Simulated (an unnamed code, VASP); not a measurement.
# BiTeI: VASP beside the unnamed code, part 2 of 3

Wanted: the spread between two codes on one cell, functional and k mesh. The cell is taken from a series of VASP runs on this material, whose earlier steps may have relaxed, scaled or displaced it; both programs get it as it stands.

VASP 6.6.1 and the unnamed code.

So far: The structure; VASP: band structure, HSE06.

## (3) the unnamed code: band structure, HSE06

Level of this step: the unnamed code beside VASP: Kohn-Sham DFT, plane waves, HSE06 (unnamed code).

The unnamed code runs on its default PAW (the set named soft_2) files.

The same cell, functional, mesh and smearing now go to the unnamed code, which takes its cutoff from its data sets.

input.yaml

```yaml
crystal:
  lattice:
    - [4.3956872641, 0.0, 0.0]
    - [-2.1978436321, 3.8067768378, 0.0]
    - [0.0, 0.0, 7.22271835]
  atoms:
    - { symbol: Bi, position: [0.0, 0.0, 0.92133509] }
    - { symbol: I, position: [0.3333333333, 0.6666666667, 0.21108586] }
    - { symbol: Te, position: [0.6666666667, 0.3333333333, 0.68687904] }
hamiltonian:
  xc: { exchange: pbe, correlation: pbe, exx: { coeff: 0.25, omega: 0.2 } }
  pseudopotentials: { kind: paw }
kpoints:
  mp_grid: { grid: [4, 4, 2] }
  band_path:
    path:
      - [0.0, 0.0, 0.0]
      - [0.44444, 0.0, 0.0]
      - [0.38889, 0.22222, 0.0]
      - [0.18519, 0.18519, 0.0]
      - [0.0, 0.0, 0.11111]
      - [0.0, 0.0, 0.5]
      - [0.44444, 0.0, 0.5]
      - [0.38889, 0.22222, 0.5]
      - [0.18519, 0.18519, 0.5]
      - [0.03704, 0.03704, 0.5]
      - [0.5, 0.0, 0.38889]
      - [0.33333, 0.33333, 0.0]
      - [0.33333, 0.33333, 0.5]
    npoints: 1
scf:
  occupations: { method: gaussian, width: 0.03 }
  n_extra_bands: 7
output:
  forces: true
  stress: true
  eigenvalues: true
  write_density: true
  write_potential: true
  elf: true
  volumetric_format: npy
```

Run with:

```
dft run input.yaml --threads 4 --pin off --max-ram 9216MiB --backend cpu --events-out ev --progress --plain --runs-dir out
```

Numbers of over 12 decimals in the logs are rounded to 6 here.

Output:

```text
Warning: output.stress: scf.convergence.dr2_threshold = 1e-7 eV (the SCF's general default) is looser than the 3e-10 eV advised for a printed stress (1e-10 eV for each atom of the cell: 3). What an SCF threshold leaves in a stress goes as its square root, and in the free energy as the threshold itself, and one threshold admits the most on a small cell: [figures from the program's tests cut] Set scf.convergence.dr2_threshold to 3e-10 eV or tighter. The threshold is an SCF's pass mark: one that does not reach it within its budget of iterations ends unconverged, or closes short of it on a stop that the run arms, and scf.convergence.dr2_threshold's page says what that costs each kind of run
Warning: output.stress: scf.exx.energy_threshold = 1e-6 eV is looser than the 3e-8 eV advised for a stress under a hybrid functional (1e-8 eV for each atom of the cell: 3). Every SCF of the exchange loop can meet its threshold on dr2 while the loop round them stops early: no threshold on dr2 bounds what that leaves in the stress. Set scf.exx.energy_threshold to 3e-8 eV or tighter. The threshold is the loop's pass mark: a loop that does not reach it within its budget of cycles ends unconverged, and scf.exx.energy_threshold's page has the law
scf.n_extra_bands = 7 over 24 filled bands (N_el = 48.0): the run solves 31 bands
Engine: dft, aarch64-unknown-linux-gnu
Pseudopotentials: kind: paw
Pseudopotential: Bi, paw, valence charge 15, recommended cutoff 420 eV (normal), Bi.paw
Pseudopotential: I, paw, valence charge 17, recommended cutoff 420 eV (normal), I.paw
Pseudopotential: Te, paw, valence charge 16, recommended cutoff 420 eV (normal), Te.paw
Functional definition: unnamed
  parameter a_1 = 0.25
  parameter omega_1 = 0.2/angstrom
  exchange = pbe_x + (-a_1)*pbe_x_sr(omega_1) + a_1*exact_x_sr(omega_1)
  correlation = pbe_c
Crystal: 3 atoms, lattice volume = 120.861 Å³
Basis set: ecut = 420 eV, 2347 PW (Γ), exchange–correlation on 60×60×100 points (8 copies of the dense FFT grid, shifted against one another)
Bands: 31, of which v1, the nominal top of the filled ones, is band 24 counted from 1 (23 counted from 0)
Symmetry: 6 space group operations
Space group: P3m1 (ITA 156), of the structure as read, at distance tolerance 4.9e-5 Å
k-points: 8 of 32 (time reversal used)
Non-local potential: Bi, projectors of the file, l = 0: 2, l = 1: 2, l = 2: 2, l = 3: 2
Non-local potential: I, projectors of the file, l = 0: 2, l = 1: 2, l = 2: 2, l = 3: 2
Non-local potential: Te, projectors of the file, l = 0: 2, l = 1: 2, l = 2: 2, l = 3: 2
PAW form: soft (Blöchl's): semilocal exchange-correlation on the pseudo side does not see the compensation charge
PAW frozen core: Bi, regenerated for the run's functional, and the local potential with it (the file was generated under x = pbe(κ = 0.804, μ = 0.219515), c = pbe(β = 0.066725))
PAW frozen core: I, regenerated for the run's functional, and the local potential with it (the file was generated under x = pbe(κ = 0.804, μ = 0.219515), c = pbe(β = 0.066725))
PAW frozen core: Te, regenerated for the run's functional, and the local potential with it (the file was generated under x = pbe(κ = 0.804, μ = 0.219515), c = pbe(β = 0.066725))
PAW one-centre angular grid: Bi, 590 points (default); XC on 64 Gauss nodes
PAW one-centre angular grid: I, 590 points (default); XC on 96 Gauss nodes
PAW one-centre angular grid: Te, 590 points (default); XC on 64 Gauss nodes
Initial density: superposition of atomic densities (neutral atoms: chi_scale 0, normalization atom), corrected by the library's trained network
Initial wavefunctions: pseudopotential atomic-orbital guess
Functional: x = pbe(κ = 0.804, μ = 0.219515), c = pbe(β = 0.066725), warm-up for x = pbe(κ = 0.804, μ = 0.219515) + 0.25 (exact − pbe) at short range (hse, ω = 0.2 Å⁻¹), c = pbe(β = 0.066725)
SCF iter   1: F=—  HF=-26890.526465 eV  |F-HF|=—  |Δ(HF+E_count)|=         —  Δρ=9.62e-4  dr2=1.26e-3  ethr=1.77e-3  ⟨swp⟩=14.6  Hψ=1163  notcnv=0
preconditioner: auto → none  [insulator: Δε(μ)=1.352 eV  Ē_g=9.960 eV  σ=0.030 eV  W_gap=1.00  n_scr=22 (ndim 8)  ℏωp=14.3 eV  f_vac=0.096  D(μ)=0.00/eV (n_scr^D=0)]
SCF iter   2: F=—  HF=-26890.528680 eV  |F-HF|=—  |Δ(HF+E_count)|=   2.22e-3  Δρ=5.90e-4  dr2=1.46e-3  ethr=2.63e-6  ⟨swp⟩=5.6  Hψ=876  notcnv=0  defer=7
SCF iter   3: F=—  HF=-26890.528605 eV  |F-HF|=—  |Δ(HF+E_count)|=   7.48e-5  Δρ=3.58e-4  dr2=2.53e-4  ethr=2.63e-6  ⟨swp⟩=3.9  Hψ=512  notcnv=0  defer=5
iter 4 solved again at ethr=4.19e-8 eV; its pass at ethr=5.27e-7 eV (dr2=2.01e-5 eV) is discarded
SCF iter   4: F=-26890.528740 eV  HF=-26890.528721 eV  |F-HF|=1.85e-5  |Δ(HF+E_count)|=   1.16e-4  Δρ=1.41e-4  dr2=2.15e-5  ethr=4.19e-8  ⟨swp⟩=3.2  Hψ=984  notcnv=0  defer=2
SCF 1 stopped early in 4 iterations: F = -26890.528740 eV  dr2 = 2.15e-5
  greatest PAW one-centre occupation: 0.999 electrons in one spin orbital (limit 2), on the I atom at site 1 (counted from 0), in its partial waves of l = 2
Initial density: handed on by an earlier stage of this run
Initial wavefunctions: those handed on with the density
Functional: x = pbe(κ = 0.804, μ = 0.219515) + 0.25 (exact − pbe) at short range (hse, ω = 0.2 Å⁻¹), c = pbe(β = 0.066725)
Exchange kernel: α = 0.2500, screened, ω = 0.2000 Å⁻¹, Wigner–Seitz truncation, v(0) = 1111.8900 eV·Å³, q-mesh 4×4×2, nearest image of the exchange supercell L = 14.45 Å, pair-density grid 20×20×32, without the augmentation charges, whose exchange is taken in its separable form by FFT convolution over the k-point mesh (sized by the pseudopotential files, 27×27×50 at the most), smooth part of the exact exchange by density-matrix convolution
Frozen-core exchange: fock
SCF iter   1: F=—  HF=-26903.344423 eV  |F-HF|=—  |Δ(HF+E_count)|=         —  Δρ=3.81e-3  dr2=3.11e-2  ethr=4.48e-7  ⟨swp⟩=11.9  Hψ=1289  notcnv=0
preconditioner: auto → none  [insulator: Δε(μ)=1.855 eV  Ē_g=11.159 eV  σ=0.030 eV  W_gap=1.00  n_scr=22 (ndim 8)  ℏωp=14.3 eV  f_vac=0.097  D(μ)=0.00/eV (n_scr^D=0)]
SCF iter   2: F=—  HF=-26903.339681 eV  |F-HF|=—  |Δ(HF+E_count)|=   4.74e-3  Δρ=1.88e-3  dr2=1.61e-2  ethr=4.48e-7  ⟨swp⟩=5.0  Hψ=1009  notcnv=0
SCF iter   3: F=—  HF=-26903.336715 eV  |F-HF|=—  |Δ(HF+E_count)|=   2.97e-3  Δρ=1.03e-3  dr2=2.46e-3  ethr=4.48e-7  ⟨swp⟩=5.0  Hψ=939  notcnv=0
SCF iter   4: F=—  HF=-26903.344284 eV  |F-HF|=—  |Δ(HF+E_count)|=   7.57e-3  Δρ=8.22e-4  dr2=1.09e-3  ethr=4.48e-7  ⟨swp⟩=4.2  Hψ=786  notcnv=0  defer=1
SCF iter   5: F=—  HF=-26903.344026 eV  |F-HF|=—  |Δ(HF+E_count)|=   2.59e-4  Δρ=1.96e-4  dr2=6.44e-5  ethr=4.48e-7  ⟨swp⟩=3.1  Hψ=574  notcnv=0
SCF iter   6: F=—  HF=-26903.344148 eV  |F-HF|=—  |Δ(HF+E_count)|=   1.22e-4  Δρ=1.35e-4  dr2=2.95e-5  ethr=1.05e-7  ⟨swp⟩=4.1  Hψ=552  notcnv=0
SCF iter   7: F=—  HF=-26903.344143 eV  |F-HF|=—  |Δ(HF+E_count)|=   4.50e-6  Δρ=4.35e-5  dr2=3.88e-6  ethr=5.91e-8  ⟨swp⟩=2.4  Hψ=458  notcnv=0
SCF iter   8: F=-26903.344143 eV  HF=-26903.344143 eV  |F-HF|=7.53e-8  |Δ(HF+E_count)|=   2.33e-7  Δρ=7.54e-6  dr2=1.18e-6  ethr=5.78e-9  ⟨swp⟩=4.1  Hψ=599  notcnv=0  defer=4
SCF 2 stopped early in 8 iterations: F = -26903.344143 eV  dr2 = 1.18e-6
  Residual-converged pass: ⟨swp⟩=4.0  Hψ=742  notcnv=0  max |occ|·‖R‖ = 4.9e-6 eV (tolerance 6.7e-6 eV)  dr2=1.19e-6  dr2_onsite=1.24e-8  max |Δocc| = 0.0e0
hybrid outer 1: dexx = +8.599e-3 eV, tail = 6.28e-5 eV
Exchange kernel: α = 0.2500, screened, ω = 0.2000 Å⁻¹, Wigner–Seitz truncation, v(0) = 1111.8900 eV·Å³, q-mesh 4×4×2, nearest image of the exchange supercell L = 14.45 Å, pair-density grid 20×20×32, without the augmentation charges, whose exchange is taken in its separable form by FFT convolution over the k-point mesh (sized by the pseudopotential files, 27×27×50 at the most), smooth part of the exact exchange by density-matrix convolution
Frozen-core exchange: fock
SCF iter   1: F=—  HF=-26903.343941 eV  |F-HF|=—  |Δ(HF+E_count)|=         —  Δρ=2.91e-5  dr2=1.63e-6  ethr=6.54e-7  ⟨swp⟩=5.8  Hψ=537  notcnv=0
preconditioner: auto → none  [insulator: Δε(μ)=1.857 eV  Ē_g=11.153 eV  σ=0.030 eV  W_gap=1.00  n_scr=22 (ndim 8)  ℏωp=14.3 eV  f_vac=0.098  D(μ)=0.00/eV (n_scr^D=0)]
SCF iter   2: F=—  HF=-26903.343941 eV  |F-HF|=—  |Δ(HF+E_count)|=   1.66e-7  Δρ=1.41e-5  dr2=2.40e-7  ethr=3.14e-9  ⟨swp⟩=4.0  Hψ=666  notcnv=0
SCF iter   3: F=—  HF=-26903.343942 eV  |F-HF|=—  |Δ(HF+E_count)|=   4.68e-7  Δρ=5.35e-6  dr2=8.10e-8  ethr=2.96e-10  ⟨swp⟩=5.1  Hψ=672  notcnv=0  defer=6
SCF iter   4: F=—  HF=-26903.343942 eV  |F-HF|=—  |Δ(HF+E_count)|=   1.67e-8  Δρ=1.11e-6  dr2=2.93e-9  ethr=1.41e-10  ⟨swp⟩=3.4  Hψ=512  notcnv=0  defer=1
SCF iter   5: F=-26903.343942 eV  HF=-26903.343942 eV  |F-HF|=1.26e-9  |Δ(HF+E_count)|=   7.58e-9  Δρ=8.17e-7  dr2=1.85e-9  ethr=3.49e-12  ⟨swp⟩=5.0  Hψ=779  notcnv=0  defer=6
SCF 3 converged in 5 iterations: F = -26903.343942 eV  dr2 = 1.85e-9
  Residual-converged pass: ⟨swp⟩=3.0  Hψ=588  notcnv=0  max |occ|·‖R‖ = 4.7e-7 eV (tolerance 5.4e-7 eV)  dr2=1.85e-9  dr2_onsite=6.94e-11  max |Δocc| = 0.0e0
hybrid outer 2: dexx = +5.360e-7 eV, tail = 1.66e-8 eV, Δε = 2.42e-3 eV (about 7.23e-5 eV left of the loop's levels), ΔF = 5.42e-3 eV/Å (tail 6.91e-4)
NSCF: frozen V_eff on 13 k-points
hybrid SCF converged: 2 outer / 13 inner (+4 warm-up), last move |dexx| = 5.36e-7 eV, tail = 1.66e-8 eV
Stability not checked: this state was not tested for a lower state beside it, because the functional holds exact exchange (a hybrid, or Hartree-Fock), whose exchange loop this test does not read (fock_operator; see scf.lower_state_search)
Free energy (F): -26903.343942 eV
Frozen-core exchange: fock
Harris-Foulkes:  -26903.343942 eV  (|F-HF|=1.26e-9)
Internal energy: -26903.343942 eV  (E = F + TS)
E sigma→0 (E₀):  -26903.343942 eV
Fermi energy:    6.672643 eV
--- Per-component energies (eV) ---
  E_band       = -915.288877
  E_kinetic    = 667.096785
  E_local      = -5333.750882  (includes V_loc(G=0)·N_el)
  E_nonlocal   = 160.040015
  E_hartree    = 2574.280761
  E_xc         = -324.207029
  E_vxc        = -301.110679  (∫ρ·V_xc dr)
  E_exx        = -130.722724  (= α·E_x^exact, valence–valence)
  E_paw        = -20102.878330  (= ΣΔE_a)
  E_vpaw       = -994.680322  (= ΣTr[D̂ρ^β])
  E_aug_tail   = -0.000613  (compensation charges beyond the density's cutoff)
  E_ewald      = -4412.816489
  E_core_change = -0.385433  (= ΣΔE_core)
  E_smearing   = -0.000000  (= −TS)
  E_closure    = 0.000000  (closes the sum)
  Σ components = -26903.343942   (vs F -26903.343942, Δ=0.00e0)
--- Forces (eV/Å), atoms counted from 1 ---
  atom   1  Bi     0.00000000    -0.00000000    -0.12232856
  atom   2  I     -0.00000000    -0.00000000    -0.10627477
  atom   3  Te     0.00000000     0.00000000     0.22886808
  max |Σ_I F_I| component: 2.65e-4 eV/Å
--- Stress (GPa, compression-positive) ---
       -0.456180       0.000000       0.000000
        0.000000      -0.456180       0.000000
        0.000000      -0.000000      -0.486979
  P = ⅓ Tr σ = -0.4664 GPa (-4.664 kbar)
--- Band table (eV; the first three rows and the last of 8) ---
  k-point 0: bands = [... 20 lower, 4.3924, 4.9752, 4.9752, 5.0588, 7.9239, 8.4746, 8.4746, 12.4452, ... 3 higher]
  k-point 1: bands = [... 20 lower, 4.3269, 5.1025, 5.1025, 5.7442, 7.6011, 8.2994, 8.2994, 12.4103, ... 3 higher]
  k-point 2: bands = [... 20 lower, 3.5350, 4.7319, 4.9978, 5.4123, 8.1693, 8.9914, 9.3695, 11.7464, ... 3 higher]
  k-point 7: bands = [... 20 lower, 2.7758, 4.3715, 4.6401, 5.3789, 8.6339, 9.4124, 9.5404, 12.3884, ... 3 higher]
```

The job ended after 47 s (4 threads of Arm Neoverse V2, shared host; peak memory 1.4 GiB).

## (4) Differences

Known differences besides the potentials themselves: exact exchange at q = 0 is treated differently, which shows on coarse meshes; VASP keeps PBE cores, the unnamed code makes them for the functional; the data sets hold 48 valence electrons in the unnamed code (default PAW (the set named soft_2) files) and 28 in VASP; the cutoff is 420 eV in the unnamed code and 350 eV in VASP; VASP takes a coarser grid for exact exchange (PRECFOCK = Fast). Total energies have different zeros and are not compared.

Both answers:

```
                     quantity  unnamed  VASP  difference
gap over the path points (eV)   1.786  1.761      +0.024
```

Forces (eV/Å; atoms numbered as in POSCAR):

```
atom       unnamed x, y, z          VASP x, y, z
 Bi1  0.000, 0.000, -0.122  0.000, 0.000, -0.133
  I2  0.000, 0.000, -0.106  0.000, 0.000, -0.108
 Te3   0.000, 0.000, 0.229   0.000, 0.000, 0.240
```

Levels at points of the path, from each program's valence-band top (eV; 4 filled, then empty):

```
k (reciprocal lattice)                                 unnamed                                    VASP
     0.000 0.000 0.000  -1.42 -0.84 -0.84 -0.76 2.11 2.66 2.66  -1.42 -0.84 -0.84 -0.75 2.09 2.68 2.68
     0.444 0.000 0.000  -2.79 -2.04 -0.97 -0.63 2.35 3.36 4.47  -2.78 -2.03 -0.97 -0.63 2.35 3.38 4.49
     0.389 0.222 0.000  -3.09 -1.97 -1.88 -0.94 3.71 3.91 4.51  -3.09 -1.97 -1.87 -0.93 3.72 3.91 4.52
     0.185 0.185 0.000  -2.20 -1.76 -1.00 -0.54 3.10 3.42 3.61  -2.19 -1.77 -1.00 -0.54 3.11 3.43 3.61
     0.000 0.000 0.111  -1.43 -0.82 -0.82 -0.65 2.07 2.64 2.64  -1.43 -0.82 -0.82 -0.64 2.05 2.66 2.66
     0.000 0.000 0.500  -1.49 -0.71 -0.71 -0.07 1.79 2.48 2.48  -1.49 -0.71 -0.71 -0.08 1.76 2.50 2.50
     0.444 0.000 0.500  -2.64 -1.58 -1.28 -1.27 3.02 3.23 3.82  -2.64 -1.57 -1.28 -1.27 3.02 3.24 3.84
     0.389 0.222 0.500  -3.26 -1.27 -1.08 -0.65 2.92 3.35 3.71  -3.26 -1.27 -1.07 -0.64 2.93 3.34 3.72
     0.185 0.185 0.500  -2.50 -1.54 -1.42 -0.30 2.75 3.69 3.85  -2.49 -1.54 -1.42 -0.29 2.75 3.71 3.85
     0.037 0.037 0.500   -1.57 -1.01 -0.75 0.00 1.96 2.58 2.64   -1.56 -1.01 -0.75 0.00 1.93 2.60 2.65
```

The forces differ by 5.2 meV/Å r.m.s., which is 5.3 % of the r.m.s. force of 0.10 eV/Å (both taken over all components). Among the levels compared at these points, filled levels agree within 8 meV and empty ones within 24 meV.

[end of part 2 of 3]

[Lines on the potential files, build, host, timing and source positions are cut from VASP's logs without a mark.]

[Logs are printed without paths, hosts, clocks, repeated set-up lines and the standing remarks that a program may print on its own settings, such as how far it seeks lower states.]

[Hosts, paths, dates, database ids (printed as entryN), source tags and the programs' standing remarks are cut or masked in the printed files.]
